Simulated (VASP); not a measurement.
# Lattice of Co2Si across functionals and dispersion corrections, part 3 of 6

Which functional gives the lattice of Co2Si as experiment finds it, and is a dearer one worth its cost? The start is a cell from a database of measured crystal structures.

VASP 6.6.1, plane waves and PAW; the level of theory is named at each step.

So far. Step 2 (Relaxation with LDA): It ends with a largest force of 0.007 eV/Å and a pressure of -0.04 GPa. The volume lies -7.9 % from that of the database's start, which holds the thermal and zero-point expansion of its experiment. LDA is known to overbind. The conventional cell has a = 4.772, b = 3.642 and c = 6.926 Å. The moments are lost on the way, which shrinks a magnet's cell; a magnetic solution may have been missed.

## 3. Relaxation with PBEsol

This step: PBEsol, spin-polarised from a ferromagnetic start; plane waves and PAW (Co, Si) (VASP 6.6.1).

PBEsol restores the gradient expansion of exchange and is tuned for the cells of solids.

INCAR

```
SYSTEM = Co2Si
PREC = Accurate
ENCUT = 520
EDIFF = 1E-06
NELM = 100
ISMEAR = -1
SIGMA = 0.05
LREAL = .FALSE.
ALGO = Normal
GGA = PS
NBANDS = 72
ISPIN = 2
MAGMOM = 2 2 2 2 2 2 2 2 0 0 0 0
LASPH = .TRUE.
LMAXMIX = 4
LORBIT = 11
LWAVE = .FALSE.
LCHARG = .FALSE.
KPAR = 8
IBRION = 2
NSW = 60
ISIF = 3
EDIFFG = -0.01
```

POSCAR

```
Co2Si
1.0
    4.9180000000      0.0000000000      0.0000000000
    0.0000000000      3.7380000000      0.0000000000
    0.0000000000      0.0000000000      7.1090000000
Co Si
8 4
Direct
    0.9620000000      0.7500000000      0.2180000000
    0.0380000000      0.2500000000      0.7820000000
    0.5380000000      0.2500000000      0.7180000000
    0.4620000000      0.7500000000      0.2820000000
    0.8260000000      0.7500000000      0.5620000000
    0.1740000000      0.2500000000      0.4380000000
    0.6740000000      0.2500000000      0.0620000000
    0.3260000000      0.7500000000      0.9380000000
    0.2980000000      0.7500000000      0.6110000000
    0.7020000000      0.2500000000      0.3890000000
    0.2020000000      0.2500000000      0.1110000000
    0.7980000000      0.7500000000      0.8890000000
```

KPOINTS

```
Automatic mesh
0
Gamma
6 7 4
0 0 0
```

PAW data sets: Co and Si (PBE family, release 64).

The run is started by

```sh
mpirun -np 8 vasp_std
```

Log:

```text
[banner, memory and clock lines left out]
running    8 mpi-ranks, on    1 nodes
 distrk:  each k-point on    1 cores,    8 groups
 distr:  one band on    1 cores,    1 groups

 POSCAR found type information on POSCAR CoSi
 POSCAR found :  2 types and      12 ions
 [... a notice as in an earlier step ...]

 [... a notice as in an earlier step ...]

 LDA part: xc-table for (Slater+PW92), standard interpolation
 POSCAR, INCAR and KPOINTS ok, starting setup
 FFT: planning ... GRIDC
 FFT: planning ... GRID_SOFT
 FFT: planning ... GRID
 WAVECAR not read
 entering main loop
       N       E                     dE             d eps       ncg     rms          rms(c)
DAV:   1     0.686567535047E+03    0.68657E+03   -0.35347E+04 13824   0.151E+03
DAV:   2    -0.246236898010E+02   -0.71119E+03   -0.65886E+03 13824   0.344E+02
DAV:   4    -0.103098622503E+03   -0.30965E+01   -0.30540E+01 16168   0.279E+01
DAV:   5    -0.103187878882E+03   -0.89256E-01   -0.89208E-01 17664   0.386E+00    0.389E+01
DAV:   6    -0.105953774350E+03   -0.27659E+01   -0.11594E+02 16560   0.114E+02    0.345E+01
DAV:   7    -0.930132007884E+02    0.12941E+02   -0.54123E+01 16248   0.918E+01    0.224E+01
DAV:   8    -0.946453010107E+02   -0.16321E+01   -0.17764E+01 17336   0.744E+01    0.240E+01
DAV:   9    -0.911352919226E+02    0.35100E+01   -0.45659E+00 17512   0.364E+01    0.457E+00
DAV:  10    -0.911279491207E+02    0.73428E-02   -0.93483E-01 16560   0.631E+00    0.226E+00
DAV:  11    -0.911155990666E+02    0.12350E-01   -0.70273E-02 18560   0.202E+00    0.109E+00
DAV:  12    -0.911148088632E+02    0.79020E-03   -0.11140E-02 18160   0.829E-01    0.344E-01
DAV:  13    -0.911151022246E+02   -0.29336E-03   -0.20513E-03 17016   0.285E-01    0.235E-01
DAV:  14    -0.911152767094E+02   -0.17448E-03   -0.33353E-04 18240   0.151E-01    0.130E-01
DAV:  15    -0.911154052013E+02   -0.12849E-03   -0.30146E-04 19344   0.153E-01    0.864E-02
DAV:  16    -0.911154666447E+02   -0.61443E-04   -0.10493E-04 18936   0.652E-02    0.544E-02
DAV:  17    -0.911154917193E+02   -0.25075E-04   -0.26902E-05 20232   0.416E-02    0.410E-02
DAV:  18    -0.911155025964E+02   -0.10877E-04   -0.14965E-05 18296   0.343E-02    0.226E-02
DAV:  19    -0.911155086166E+02   -0.60202E-05   -0.19126E-05 16448   0.391E-02    0.660E-03
DAV:  20    -0.911155098467E+02   -0.12301E-05   -0.76587E-06 14064   0.153E-02    0.357E-03
DAV:  21    -0.911155099444E+02   -0.97777E-07   -0.32666E-07  8048   0.346E-03
   1 F= -.91115510E+02 E0= -.91067118E+02  d E =-.911155E+02  mag=     2.5350
 curvature:   0.00 expect dE= 0.000E+00 dE for cont linesearch  0.000E+00
 trial: gam= 0.00000 g(F)=  0.133E-01 g(S)=  0.137E+01 ort = 0.000E+00 (trialstep = 0.100E+01)
 search vector abs. value=  0.138E+01
 bond charge predicted
       N       E                     dE             d eps       ncg     rms          rms(c)
DAV:   1    -0.108695765457E+03   -0.17580E+02   -0.18847E+02 15440   0.116E+02    0.393E+01
DAV:   2    -0.103773463194E+03    0.49223E+01   -0.10053E+02 16168   0.117E+02    0.244E+01
DAV:   3    -0.923716695429E+02    0.11402E+02   -0.49488E+01 15896   0.732E+01    0.129E+01
DAV:   4    -0.926337590876E+02   -0.26209E+00   -0.82833E+00 18032   0.447E+01    0.133E+01
DAV:   5    -0.910957074280E+02    0.15381E+01   -0.18808E+00 19168   0.232E+01    0.454E+00
DAV:   6    -0.909319160067E+02    0.16379E+00   -0.32885E-01 17864   0.465E+00    0.183E+00
DAV:   7    -0.908904940450E+02    0.41422E-01   -0.47225E-02 16904   0.181E+00    0.501E-01
DAV:   8    -0.908896973171E+02    0.79673E-03   -0.61440E-03 15456   0.502E-01    0.324E-01
DAV:   9    -0.908896727816E+02    0.24535E-04   -0.40239E-04 16760   0.108E-01    0.143E-01
DAV:  10    -0.908897204938E+02   -0.47712E-04   -0.35256E-04 16320   0.189E-01    0.905E-02
DAV:  11    -0.908897368689E+02   -0.16375E-04   -0.56971E-05 16944   0.551E-02    0.713E-02
DAV:  12    -0.908897333017E+02    0.35672E-05   -0.27384E-05 18120   0.483E-02    0.342E-02
DAV:  13    -0.908897398038E+02   -0.65020E-05   -0.85160E-06 15248   0.193E-02    0.254E-02
DAV:  14    -0.908897577912E+02   -0.17987E-04   -0.32959E-05 18192   0.599E-02    0.142E-02
DAV:  15    -0.908897631041E+02   -0.53129E-05   -0.17426E-05 18880   0.282E-02    0.901E-03
DAV:  16    -0.908897645391E+02   -0.14350E-05   -0.41268E-06 10064   0.165E-02    0.433E-03
DAV:  17    -0.908897647799E+02   -0.24081E-06   -0.17304E-06  8416   0.880E-03
   2 F= -.90889765E+02 E0= -.90846412E+02  d E =0.225745E+00  mag=     1.0678
[... from here on, the cycles between the ionic steps are left out ...]
   3 F= -.91443910E+02 E0= -.91400491E+02  d E =-.328400E+00  mag=     1.7089
   4 F= -.91444000E+02 E0= -.91400617E+02  d E =-.328490E+00  mag=     1.6988
   5 F= -.91310682E+02 E0= -.91267868E+02  d E =-.195173E+00  mag=     1.3923
   6 F= -.91443781E+02 E0= -.91400429E+02  d E =-.328271E+00  mag=     1.6852
   7 F= -.91452762E+02 E0= -.91409713E+02  d E =-.898080E-02  mag=     1.6551
   8 F= -.91455584E+02 E0= -.91412759E+02  d E =-.118032E-01  mag=     1.6236
   9 F= -.91460913E+02 E0= -.91418298E+02  d E =-.532888E-02  mag=     1.6496
  10 F= -.91460928E+02 E0= -.91418364E+02  d E =-.534359E-02  mag=     1.6573
  11 F= -.91463241E+02 E0= -.91421076E+02  d E =-.231316E-02  mag=     1.6361
  12 F= -.91463280E+02 E0= -.91421076E+02  d E =-.235234E-02  mag=     1.6391
  13 F= -.91464306E+02 E0= -.91422139E+02  d E =-.102563E-02  mag=     1.6393
  14 F= -.91464415E+02 E0= -.91422264E+02  d E =-.113507E-02  mag=     1.6393
  15 F= -.91464534E+02 E0= -.91422311E+02  d E =-.118519E-03  mag=     1.6558
  16 F= -.91464587E+02 E0= -.91422397E+02  d E =-.171790E-03  mag=     1.6494
 curvature:  -0.04 expect dE=-0.980E-05 dE for cont linesearch -0.626E-07
 trial: gam= 0.26694 g(F)=  0.153E-03 g(S)=  0.743E-04 ort = 0.381E-04 (trialstep = 0.810E+00)
 search vector abs. value=  0.319E-03
 bond charge predicted
       N       E                     dE             d eps       ncg     rms          rms(c)
DAV:   1    -0.914647443849E+02   -0.15673E-03   -0.12030E-02 13896   0.403E-01    0.674E-02
DAV:   2    -0.914647944795E+02   -0.50095E-04   -0.72631E-04 20944   0.285E-01    0.897E-02
DAV:   3    -0.914648062313E+02   -0.11752E-04   -0.35464E-04 16232   0.356E-01    0.109E-01
DAV:   4    -0.914647156027E+02    0.90629E-04   -0.14500E-04 16136   0.222E-01    0.178E-02
DAV:   5    -0.914647123019E+02    0.33008E-05   -0.26940E-05 16200   0.354E-02    0.811E-03
DAV:   6    -0.914647114993E+02    0.80257E-06   -0.26120E-06 10280   0.165E-02
  17 F= -.91464711E+02 E0= -.91422516E+02  d E =-.124316E-03  mag=     1.6495
 trial-energy change:   -0.000124  1 .order   -0.000127   -0.000193   -0.000061
 step:   1.1809(harm=  1.1809)  dis= 0.00188  next Energy=   -91.464728 (dE=-0.141E-03)
 reached required accuracy - stopping structural energy minimisation
```

Elapsed: 15 min, on 8 MPI ranks of Intel Xeon 6975P-C (Granite Rapids), shared host; peak memory 5.9 GiB.

From OUTCAR (step 3):

```text
 Found     48 irreducible k-points:

   NELECT =      88.0000    total number of electrons

 E-fermi :  12.0120

 spin component 1
 k-point     1 :       0.0000    0.0000    0.0000
  band No.  band energies     occupation
    ...
     42      11.5807      0.99982
     43      11.7392      0.99575
     44      11.8205      0.97874
     45      11.9212      0.86002
     46      11.9545      0.75965
     47      12.3958      0.00046
     48      12.8671      0.00000
     49      13.6736      0.00000
     50      14.0547      0.00000
     51      14.4731      0.00000
    ...

 k-point     2 :       0.1667    0.0000    0.0000
  band No.  band energies     occupation
    ...
     41      11.4802      0.99998
     42      11.6904      0.99839
     43      11.7328      0.99626
     44      11.7542      0.99427
     45      11.9501      0.77543
     46      12.1785      0.03460
     47      12.3535      0.00108
     48      13.2690      0.00000
     49      14.2687      0.00000
     50      14.5318      0.00000
    ...

 k-point     3 :       0.3333    0.0000    0.0000
  band No.  band energies     occupation
    ...
     42      11.5779      0.99983
     43      11.7749      0.99135
     44      11.8627      0.95194
     45      11.8985      0.90642
     46      11.9456      0.79049
     47      13.1637      0.00000
     48      14.3474      0.00000
     49      15.0721      0.00000
     50      15.2520      0.00000
     51      15.4443      0.00000
    ...

 k-point     4 :       0.5000    0.0000    0.0000
  band No.  band energies     occupation
    ...
     42      11.6790      0.99872
     43      11.7008      0.99802
     44      11.7008      0.99802
     45      11.9339      0.82661
     46      11.9339      0.82661
     47      14.2230      0.00000
     48      14.2230      0.00000
     49      14.9493      0.00000
     50      14.9493      0.00000
     51      15.9876      0.00000
    ...

  Total       -0.0246547     -0.0027832     -0.0275215      0.0000000      0.0000000      0.0000000
  in kB       -0.3210382     -0.0362409     -0.3583679      0.0000000      0.0000000      0.0000000
  external PRESSURE =      -0.2385490 kB  Pullay stress =       0.0000000 kB

  energy-cutoff  :      520.00
  volume of cell :      123.04
      direct lattice vectors                 reciprocal lattice vectors
     4.808079533  0.000000000  0.000000000     0.207983248  0.000000000  0.000000000
    -0.000000000  3.670817354  0.000000000    -0.000000000  0.272418893  0.000000000
     0.000000000  0.000000000  6.971380376     0.000000000  0.000000000  0.143443615

 POSITION                                       TOTAL-FORCE (eV/Angst)
 -----------------------------------------------------------------------------------
      4.62330      2.75311      1.52770         0.001246      0.000000     -0.001137
      0.18478      0.91770      5.44368        -0.001246     -0.000000      0.001137
      2.58882      0.91770      5.01339        -0.001246     -0.000000     -0.001137
      2.21926      2.75311      1.95799         0.001246      0.000000      0.001137
      3.97397      2.75311      3.93914         0.003311      0.000000      0.002964
      0.83411      0.91770      3.03224        -0.003311     -0.000000     -0.002964
      3.23815      0.91770      0.45345        -0.003311     -0.000000      0.002964
      1.56993      2.75311      6.51793         0.003311      0.000000     -0.002964
      1.44250      2.75311      4.21948         0.008821      0.000000     -0.002944
      3.36558      0.91770      2.75190        -0.008821     -0.000000      0.002944
      0.96154      0.91770      0.73379        -0.008821     -0.000000     -0.002944
      3.84653      2.75311      6.23759         0.008821      0.000000      0.002944
 -----------------------------------------------------------------------------------
    total drift:                                0.000000      0.000000      0.000000

  FREE ENERGIE OF THE ION-ELECTRON SYSTEM (eV)
  ---------------------------------------------------
  free  energy   TOTEN  =       -91.4647114993 eV

  energy  without entropy=      -91.3803210228  energy(sigma->0) =      -91.42251626

 total charge
# of ion       s       p       d       tot
------------------------------------------
    1        0.457   0.601   7.478   8.537
    2        0.457   0.601   7.478   8.537
    3        0.457   0.601   7.478   8.537
    4        0.457   0.601   7.478   8.537
    5        0.474   0.627   7.532   8.633
    6        0.474   0.627   7.532   8.633
    7        0.474   0.627   7.532   8.633
    8        0.474   0.627   7.532   8.633
    9        0.732   0.927   0.000   1.659
   10        0.732   0.927   0.000   1.659
   11        0.732   0.927   0.000   1.659
   12        0.732   0.927   0.000   1.659
--------------------------------------------------
tot          6.652   8.621  60.042  75.315

 magnetization (x)
# of ion       s       p       d       tot
------------------------------------------
    1       -0.000  -0.005   0.286   0.280
    2       -0.000  -0.005   0.286   0.280
    3       -0.000  -0.005   0.286   0.280
    4       -0.000  -0.005   0.286   0.280
    5       -0.002  -0.007   0.173   0.164
    6       -0.002  -0.007   0.173   0.164
    7       -0.002  -0.007   0.173   0.164
    8       -0.002  -0.007   0.173   0.164
    9       -0.002  -0.010   0.000  -0.012
   10       -0.002  -0.010   0.000  -0.012
   11       -0.002  -0.010   0.000  -0.012
   12       -0.002  -0.010   0.000  -0.012
--------------------------------------------------
tot         -0.020  -0.088   1.836   1.727

[... 9 parts as in an earlier step ...]

[... 9 further parts left out ...]
```

CONTCAR:

```
Co2Si
   1.00000000000000
     4.8080795328368646    0.0000000000000000    0.0000000000000000
    -0.0000000000000000    3.6708173536193747    0.0000000000000000
     0.0000000000000000    0.0000000000000000    6.9713803757116297
  Co              Si
     8     4
Direct
     0.9615692757281830    0.7500000000000000    0.2191388513816580
     0.0384307242718169    0.2500000000000000    0.7808611486183419
     0.5384307242718170    0.2500000000000000    0.7191388513816581
     0.4615692757281831    0.7500000000000000    0.2808611486183422
     0.8265183064534941    0.7500000000000000    0.5650443388945506
     0.1734816935465057    0.2500000000000000    0.4349556611054494
     0.6734816935465059    0.2500000000000000    0.0650443388945506
     0.3265183064534943    0.7500000000000000    0.9349556611054494
     0.3000148349359214    0.7500000000000000    0.6052572770223364
     0.6999851650640784    0.2500000000000000    0.3947427229776636
     0.1999851650640786    0.2500000000000000    0.1052572770223364
     0.8000148349359216    0.7500000000000000    0.8947427229776636
```

The magnetic state follows from one typed start and may not be the lowest. The PAW data sets were made with PBE, which is usual practice but a small mismatch for other functionals.

Relaxation path:

```csv
step,energy less that of the first step (eV),largest force (eV/Å),pressure (GPa),volume (Å³)
1,0.0000,0.2530,-13.06,130.69
2,0.2257,0.2203,22.12,114.60
3,-0.3284,0.2116,0.05,123.30
4,-0.3285,0.2108,-0.01,123.16
5,-0.1952,0.1999,10.14,118.83
6,-0.3283,0.2108,0.45,123.01
7,-0.3373,0.1213,0.41,122.95
8,-0.3401,0.1209,0.44,122.89
9,-0.3454,0.0537,-0.48,123.39
10,-0.3454,0.0488,-0.91,123.51
11,-0.3477,0.0805,0.05,123.02
12,-0.3478,0.0744,-0.04,123.08
13,-0.3488,0.0260,0.13,122.98
14,-0.3489,0.0291,0.26,122.94
15,-0.3490,0.0201,-0.17,123.15
16,-0.3491,0.0238,-0.08,123.06
17,-0.3492,0.0093,-0.02,123.04
```

```csv
"conventional cell, symmetrised",before,after,change
a (Å),4.918,4.808,-2.2 %
b (Å),3.738,3.671,-1.8 %
c (Å),7.109,6.971,-1.9 %
volume (Å³/atom),10.89,10.25,-5.9 %
```

The atoms that moved most (Å, as changes of fractional coordinates times the final cell):

| atom | dx | dy | dz | length |
| --- | --- | --- | --- | --- |
| Si11 | -0.010 | 0.000 | -0.040 | 0.041 |
| Si9 | 0.010 | 0.000 | -0.040 | 0.041 |
| Si12 | 0.010 | 0.000 | 0.040 | 0.041 |
| Si10 | -0.010 | 0.000 | 0.040 | 0.041 |
| Co7 | -0.002 | 0.000 | 0.021 | 0.021 |
| Co6 | -0.002 | 0.000 | -0.021 | 0.021 |
| Co8 | 0.002 | 0.000 | -0.021 | 0.021 |
| Co5 | 0.002 | 0.000 | 0.021 | 0.021 |

The relaxed structure:

```xyz
12
Lattice="4.8081 0.0000 0.0000 0.0000 3.6708 0.0000 0.0000 0.0000 6.9714" Properties=species:S:1:pos:R:3 pbc="T T T"
Co    4.6233    2.7531    1.5277
Co    0.1848    0.9177    5.4437
Co    2.5888    0.9177    5.0134
Co    2.2193    2.7531    1.9580
Co    3.9740    2.7531    3.9391
Co    0.8341    0.9177    3.0322
Co    3.2382    0.9177    0.4534
Co    1.5699    2.7531    6.5179
Si    1.4425    2.7531    4.2195
Si    3.3656    0.9177    2.7519
Si    0.9615    0.9177    0.7338
Si    3.8465    2.7531    6.2376
```

Numbers from this step:

```yaml
free_energy_toten: -91.4647 eV
energy_at_zero_smearing: -91.4225 eV
fermi_energy: 12.01 eV
pressure: -0.02385 GPa
moment_of_the_cell_from_the_last_line_of_the_log: 1.649 μB
scf_cycles_over_all_ionic_steps: 159
```

Spin moment in the PAW sphere by atom:

```
atom  spin moment in the PAW sphere (μB)
 Co1                               0.280
 Co2                               0.280
 Co3                               0.280
 Co4                               0.280
 Co5                               0.164
 Co6                               0.164
 Co7                               0.164
 Co8                               0.164
 Si9                              -0.012
Si10                              -0.012
Si11                              -0.012
Si12                              -0.012
```

It ends at 10.25 Å³/atom, -5.9 % from the start, with -0.02 GPa left. The conventional cell has a = 4.808, b = 3.671 and c = 6.971 Å. The largest moment is 0.28 μB.

(Continued in part 4 of 6.)

[Lines on the potential files, build, host, timing and source positions are cut from VASP's logs without a mark.]

[Logs are printed without paths, hosts, clocks, repeated set-up lines and the standing remarks that a program may print on its own settings, such as how far it seeks lower states.]

[Hosts, paths, dates, database ids (printed as entryN), source tags and the programs' standing remarks are cut or masked in the printed files.]

[A measured line is paired with the nearest computed mode of its activity, which favours agreement.]

[In band tables of VASP the shares of atoms and orbitals are scaled to a sum of 1 inside the atoms' spheres.]
